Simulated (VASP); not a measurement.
Zn6Mo, 7 atoms in the cell. The structure is cubic, space group Fm-3m (No. 225). The conventional cell has a = 7.627 Å, b = 7.627 Å, c = 7.627 Å, α = 90.00°, β = 90.00°, γ = 90.00°. Zn (site symmetry mmm) has 8 Zn at 2.70 Å and 2 Mo at 2.70 Å as nearest neighbours. Mo (site symmetry m-3m) is surrounded by 12 Zn at 2.70 Å. The cell comes from a database or a generator and needn't be the stable form of this composition.

| Quantity | Value |
| --- | --- |
| Program | VASP 6.6.1 |
| Task | relaxation of cell and atoms |
| Functional | PBE |
| Dispersion | D3(BJ) |
| Potentials or basis | VASP PAW PBE potentials, release 64 (Zn, Mo_sv) |
| Cutoff | 600 eV |
| k mesh | 8 × 8 × 8 |
| Occupations | gaussian, width 0.1 eV |
| Spin | no spin polarisation |
| Dipole correction | no |
| Further INCAR settings | ALGO = Fast; EDIFF = 1e-06; IBRION = 2; EDIFFG = -0.01; NSW = 100; ISIF = 3 |

Potentials or basis: VASP PAW PBE potentials, release 64 (Zn, Mo_sv).

The run is started by

```bash
$ cat potpaw_PBE.64/Zn/POTCAR potpaw_PBE.64/Mo_sv/POTCAR > POTCAR
$ mpirun -np 1 vasp_std > vasp.out
```

Hardware: 1 thread of Intel(R) Xeon(R) Platinum 8488C (Sapphire Rapids), with other jobs on the host.

Q: Estimate the wall time of this run.

A: Wall time 6.6 min on 1 thread of Intel(R) Xeon(R) Platinum 8488C (Sapphire Rapids) (shared host), peak memory 0.43 GiB. Counts: scf iterations 30, k points 29, ion steps 3.
